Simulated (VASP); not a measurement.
# TlSn (Pmmm) in VASP: notebook

The runs below take TlSn through single point, with PBEsol.

Program: VASP 6.6.1. These are calculated values, not measurements. Logs are shortened: lines on timing, memory, paths and dates and some standing lists are left out, and cuts for length are marked.

**1. The cell of the first run**

It takes space group Pmmm (No. 47, orthorhombic). Conventional cell: a = 3.434 Å, b = 3.795 Å, c = 4.375 Å, α = 90.00°, β = 90.00°, γ = 90.00°. Tl (site symmetry mmm) has 8 Sn at 3.37 Å and 6 Tl at 3.43 to 4.38 Å within 4.4 Å. Sn (site symmetry mmm) has 8 Tl at 3.37 Å and 6 Sn at 3.43 to 4.38 Å within 4.4 Å.

**2. Single point, PBEsol (strain -0.0500 x Voigt [1, -1, 0, 0, 0, 0])**

INCAR reads:

```
ALGO = Fast
EDIFF = 1E-7
ENCUT = 520
GGA = PS
ISIF = 2
ISMEAR = 0
LASPH = T
LCHARG = F
LREAL = F
LWAVE = F
NBANDS = 20
NELM = 80
PREC = Accurate
SIGMA = 0.15
```

KPOINTS reads:

```
k-points
0
Gamma
  14 14 12
```

POSCAR reads:

```
TlSn
1.0
    3.4339933721      0.0000000000      0.0000000000
    0.0000000000      3.7954663587      0.0000000000
    0.0000000000      0.0000000000      4.3750000000
Tl Sn
1 1
Direct
    0.0000000000      0.0000000000      0.0000000000
    0.5000000000      0.5000000000      0.5000000000
```

Potentials or basis: VASP PAW PBE potentials, release 64 (Tl_d, Sn_d).

The run is started by

```console
$ cat potpaw_PBE.64/Tl_d/POTCAR potpaw_PBE.64/Sn_d/POTCAR > POTCAR
$ mpirun -np 1 vasp_std > vasp.out
```

OUTCAR:

```text
EDIFF = 1E-7
   ENCUT = 520
   GGA = PS
   ISIF = 2
   ISMEAR = 0
   LASPH = T
   LREAL = F
   NELM = 80
   PREC = Accurate

 ion  position               nearest neighbor table
   1  0.000  0.000  0.000-   2 3.37   2 3.37   2 3.37   2 3.37   2 3.37   2 3.37   2 3.37   2 3.37

   2  0.500  0.500  0.500-   1 3.37   1 3.37   1 3.37   1 3.37   1 3.37   1 3.37   1 3.37   1 3.37

  LATTYP: Found a simple orthorhombic cell.
 ALAT       =     3.4339933721
 B/A-ratio  =     1.1052631579
 C/A-ratio  =     1.2740269202

  Lattice vectors:

 A1 = (   3.4339933721,   0.0000000000,   0.0000000000)
 A2 = (   0.0000000000,   3.7954663587,   0.0000000000)
 A3 = (   0.0000000000,   0.0000000000,   4.3750000000)

Analysis of symmetry for initial positions (statically):
=====================================================================
 Subroutine PRICEL returns:
 Original cell was already a primitive cell.

 Routine SETGRP: Setting up the symmetry group for a
 simple orthorhombic supercell.

 Subroutine GETGRP returns: Found  8 space group operations
 (whereof  8 operations were pure point group operations)
 out of a pool of  8 trial point group operations.

The static configuration has the point symmetry D_2h.

Analysis of symmetry for dynamics (positions and initial velocities):
=====================================================================
 Subroutine PRICEL returns:
 Original cell was already a primitive cell.

 Routine SETGRP: Setting up the symmetry group for a
 simple orthorhombic supercell.

 Subroutine GETGRP returns: Found  8 space group operations
 (whereof  8 operations were pure point group operations)
 out of a pool of  8 trial point group operations.

The dynamic configuration has the point symmetry D_2h.

 Subroutine INISYM returns: Found  8 space group operations
 (whereof  8 operations are pure point group operations),
 and found     1 'primitive' translations

----------------------------------------------------------------------------------------

                                     Primitive cell

  volume of cell :      57.0220

  direct lattice vectors                    reciprocal lattice vectors
     3.433993372  0.000000000  0.000000000     0.291206153  0.000000000  0.000000000
     0.000000000  3.795466359  0.000000000     0.000000000  0.263472234  0.000000000
     0.000000000  0.000000000  4.375000000     0.000000000  0.000000000  0.228571429

  length of vectors
     3.433993372  3.795466359  4.375000000     0.291206153  0.263472234  0.228571429

  position of ions in fractional coordinates (direct lattice)
     0.000000000  0.000000000  0.000000000
     0.500000000  0.500000000  0.500000000

  ion indices of the primitive-cell ions
   primitive index   ion index
                 1           1
                 2           2

----------------------------------------------------------------------------------------

 KPOINTS: k-points

Automatic generation of k-mesh.
 Grid dimensions read from file:
 generate k-points for:   14   14   12

 Generating k-lattice:

  Cartesian coordinates                     Fractional coordinates (reciprocal lattice)
     0.020800440  0.000000000  0.000000000     0.071428571  0.000000000  0.000000000
     0.000000000  0.018819445  0.000000000     0.000000000  0.071428571  0.000000000
     0.000000000  0.000000000  0.019047619     0.000000000  0.000000000  0.083333333

  Length of vectors
     0.020800440  0.018819445  0.019047619

  Shift w.r.t. Gamma in fractional coordinates (k-lattice)
     0.000000000  0.000000000  0.000000000

 Subroutine IBZKPT returns following result:
 ===========================================

 Found    448 irreducible k-points:

 Following reciprocal coordinates:
            Coordinates               Weight
  0.000000  0.000000  0.000000      1.000000
  0.071429  0.000000  0.000000      2.000000
  0.142857  0.000000  0.000000      2.000000
  0.214286  0.000000  0.000000      2.000000
  0.285714  0.000000  0.000000      2.000000
  0.357143  0.000000  0.000000      2.000000
[... 16 lines left out ...]
  0.428571  0.142857  0.000000      4.000000
  0.500000  0.142857  0.000000      2.000000
 [... further k-points ...]
   k-points           NKPTS =    448   k-points in BZ     NKDIM =    448   number of bands    NBANDS=     20
   number of dos      NEDOS =    301   number of ions     NIONS =      2
   total plane-waves  NPLWV =  28224
   dimension x,y,z NGX =    28 NGY =   28 NGZ =   36
   dimension x,y,z NGXF=    56 NGYF=   56 NGZF=   72
   ions per type =               1   1
   NGX,Y,Z   is equivalent  to a cutoff of  13.56, 12.26, 13.68 a.u.
   NGXF,Y,Z  is equivalent  to a cutoff of  27.11, 24.53, 27.36 a.u.
 SYSTEM =  unknown system
   PREC   = accura    normal or accurate (medium, high low for compatibility)
   ISTART =      0    job   : 0-new  1-cont  2-samecut
   ICHARG =      2    charge: 1-file 2-atom 10-const
   ISPIN  =      1    spin polarized calculation?
   LNONCOLLINEAR =      F non collinear calculations
   LSORBIT =      F    spin-orbit coupling
   LASPH  =      T    aspherical Exc in radial PAW
   ENCUT  =  520.0 eV  38.22 Ry    6.18 a.u.   6.38  7.06  8.13*2*pi/ulx,y,z
   NELM   =     80;   NELMIN=  2; NELMDL= -5     # of ELM steps
   EDIFF  = 0.1E-06   stopping-criterion for ELM
   LREAL  =      F    real-space projection
   EDIFFG = 0.1E-05   stopping-criterion for IOM
   NSW    =      0    number of steps for IOM
   IBRION =     -1    ionic relax: 0-MD 1-quasi-New 2-CG
   NFREE  =      0    steps in history (QN), initial steepest desc. (CG)
   ISIF   =      2    stress and relaxation
   ISYM   =      2    0-nonsym 1-usesym 2-fastsym
   POTIM  = 0.5000    time-step for ionic-motion
   TEBEG  =    0.0;   TEEND  =   0.0 temperature during run
   PSTRESS=    0.0 pullay stress
   NELECT =      27.0000    total number of electrons
   NUPDOWN=      -1.0000    fix difference up-down
   EMIN   =  10.00;   EMAX   =-10.00  energy-range for DOS
   EFERMI =   0.00;   METHOD = LEGACY
   ISMEAR =     0;   SIGMA  =   0.15  broadening in eV -4-tet -1-fermi 0-gaus
   EFERMI_NEDOS =   21; number of points for ismear=-14 and -15
   IALGO  =     68    algorithm
   IMIX   =      4    mixing-type and parameters
     AMIX     =   0.40;   BMIX     =  1.00
     AMIX_MAG =   1.60;   BMIX_MAG =  1.00
  volume/ion in A,a.u.               =      28.51       192.40
  Fermi-wavevector in a.u.,A,eV,Ry     =   1.275994  2.411278 22.152461  1.628160
  Thomas-Fermi vector in A             =   2.408675
   LORBIT       =      0    0 simple, 1 ext, 2 COOP (PROOUT), +10 PAW based schemes
   GGA     = PS    functional components
   LHFCALC =     F    Hartree Fock is set to
   AEXX    =    0.0000 exact exchange contribution
   IVDW    =     0    specifies the selected vdW correction
   LEPSILON=     F    determine dielectric tensor
   LRPA    =     F    only Hartree local field effects (RPA)
 non-spin polarized calculation
 RMM-DIIS sequential band-by-band and
 Gauss-broadening in eV      SIGMA  =   0.15
  energy-cutoff  :      520.00
  volume of cell :       57.02
 maximum number of plane-waves:      1556
 NGX is ok and might be reduce to    28
   NGX = 13   NGY = 15   NGZ = 17

 number of electron      26.9999996 magnetization

 Free energy of the ion-electron system (eV)
  ---------------------------------------------------
  ext. energy  EPLUGINS =         0.00000000
  ---------------------------------------------------
  free energy    TOTEN  =        -6.78068545 eV

  energy without entropy =       -6.76851767  energy(sigma->0) =       -6.77460156

 E-fermi :   6.8751     XC(G=0): -10.3304

 val. band max:        6.8749734523   @ k =   0.3571   0.2857   0.5000
 cond. band min:       6.8778790575   @ k =   0.0000   0.2143   0.0000
 fundamental gap:      0.0029056052
 Fermi energy:         6.8750642685

 k-point     1 :       0.0000    0.0000    0.0000
  band No.  band energies     occupation
      1     -14.5873      2.00000
      2     -14.5440      2.00000
      3     -14.5262      2.00000
      4     -14.4974      2.00000
      5     -14.4967      2.00000
      6      -4.7098      2.00000
[... 12 lines left out ...]
     19      15.2358      0.00000
     20      17.0565      0.00000

 k-point     2 :       0.0714    0.0000    0.0000
  band No.  band energies     occupation
      1     -14.5817      2.00000
      2     -14.5432      2.00000
      3     -14.5259      2.00000
      4     -14.4995      2.00000
      5     -14.4986      2.00000
      6      -4.6868      2.00000
[... 12 lines left out ...]
     19      15.1488      0.00000
     20      16.4030      0.00000

 k-point     3 :       0.1429    0.0000    0.0000
  band No.  band energies     occupation
      1     -14.5671      2.00000
      2     -14.5402      2.00000
      3     -14.5252      2.00000
      4     -14.5052      2.00000
      5     -14.5040      2.00000
      6      -4.6254      2.00000
[... 12 lines left out ...]
     19      15.1379      0.00000
     20      16.0497      0.00000

 k-point     4 :       0.2143    0.0000    0.0000
  band No.  band energies     occupation
      1     -14.5524      2.00000
      2     -14.5295      2.00000
      3     -14.5240      2.00000
      4     -14.5134      2.00000
      5     -14.5116      2.00000
      6      -4.5511      2.00000
[... 12 lines left out ...]
     19      14.9148      0.00000
     20      17.3319      0.00000

 k-point     5 :       0.2857    0.0000    0.0000
  band No.  band energies     occupation
      1     -14.5465      2.00000
      2     -14.5228      2.00000
      3     -14.5225      2.00000
      4     -14.5201      2.00000
      5     -14.5070      2.00000
      6      -4.5130      2.00000
[... 12 lines left out ...]
     19      14.3015      0.00000
     20      16.9960      0.00000
[... 353 lines left out ...]
      6      -4.4708      2.00000
[... 12 lines left out ...]
     19      14.0566      0.00000
     20      16.2777      0.00000

 k-point    22 :       0.3571    0.1429    0.0000
  band No.  band energies     occupation
      1     -14.5365      2.00000
      2     -14.5312      2.00000
      3     -14.5306      2.00000
      4     -14.5248      2.00000
      5     -14.4824      2.00000
      6      -4.4888      2.00000
[... 12 lines left out ...]
     19      14.4270      0.00000
     20      16.4446      0.00000

 k-point    23 :       0.4286    0.1429    0.0000
  band No.  band energies     occupation
      1     -14.5368      2.00000
      2     -14.5363      2.00000
      3     -14.5355      2.00000
      4     -14.5241      2.00000
      5     -14.4657      2.00000
      6      -4.5208      2.00000
[... 12 lines left out ...]
     19      14.8217      0.00000
     20      16.6368      0.00000

 k-point    24 :       0.5000    0.1429    0.0000
  band No.  band energies     occupation
      1     -14.5387      2.00000
      2     -14.5384      2.00000
      3     -14.5352      2.00000
      4     -14.5238      2.00000
      5     -14.4597      2.00000
      6      -4.5322      2.00000
[... 12 lines left out ...]
     19      15.0236      0.00000
     20      16.6082      0.00000

 [... further k-points ...]

------------------------ aborting loop because EDIFF is reached ----------------------------------------

  FORCE on cell =-STRESS in cart. coord.  units (eV):
  Direction    XX          YY          ZZ          XY          YZ          ZX
  --------------------------------------------------------------------------------------
  -------------------------------------------------------------------------------------
  Total       -0.4013899     -0.8619958     -0.3946598     -0.0000000      0.0000000      0.0000000
  in kB      -11.2780588    -24.2199404    -11.0889593     -0.0000000      0.0000000      0.0000000
  external PRESSURE =     -15.5289862 kB  Pullay stress =       0.0000000 kB

 VOLUME and BASIS-vectors are now :
 -----------------------------------------------------------------------------
  energy-cutoff  :      520.00
  volume of cell :       57.02
      direct lattice vectors                 reciprocal lattice vectors
     3.433993372  0.000000000  0.000000000     0.291206153  0.000000000  0.000000000
     0.000000000  3.795466359  0.000000000     0.000000000  0.263472234  0.000000000
     0.000000000  0.000000000  4.375000000     0.000000000  0.000000000  0.228571429

 POSITION                                       TOTAL-FORCE (eV/Angst)
 -----------------------------------------------------------------------------------
      0.00000      0.00000      0.00000         0.000000      0.000000      0.000000
      1.71700      1.89773      2.18750         0.000000      0.000000      0.000000
 -----------------------------------------------------------------------------------
    total drift:                                0.000000      0.000000      0.000000

  FREE ENERGIE OF THE ION-ELECTRON SYSTEM (eV)
  ---------------------------------------------------
  free  energy   TOTEN  =        -6.7806854510 eV

  energy  without entropy=       -6.7685176656  energy(sigma->0) =       -6.77460156
```

Run time: 11 min. Hardware: 1 thread of Intel Xeon 8259CL, shared host; peak memory 0.58 GiB.

Results:

```
Free energy            : -6.7807 eV
Pressure               : -1.6 GPa
Band gap on the k mesh : zero (an odd number of electrons rules out a gap without spin polarisation)
```

Stress tensor (GPa, compression positive):
```
-1.13  0.00  0.00
 0.00 -2.42  0.00
 0.00  0.00 -1.11
```

Caveat: the cell differs from its parent crystal (strain -0.0500 x Voigt [1, -1, 0, 0, 0, 0]); the PAW data sets were made with another functional, which shifts forces and pressure a little; spin-orbit coupling is left out, which moves the levels of the heavy elements.

(Continued in part 2 of 2.)
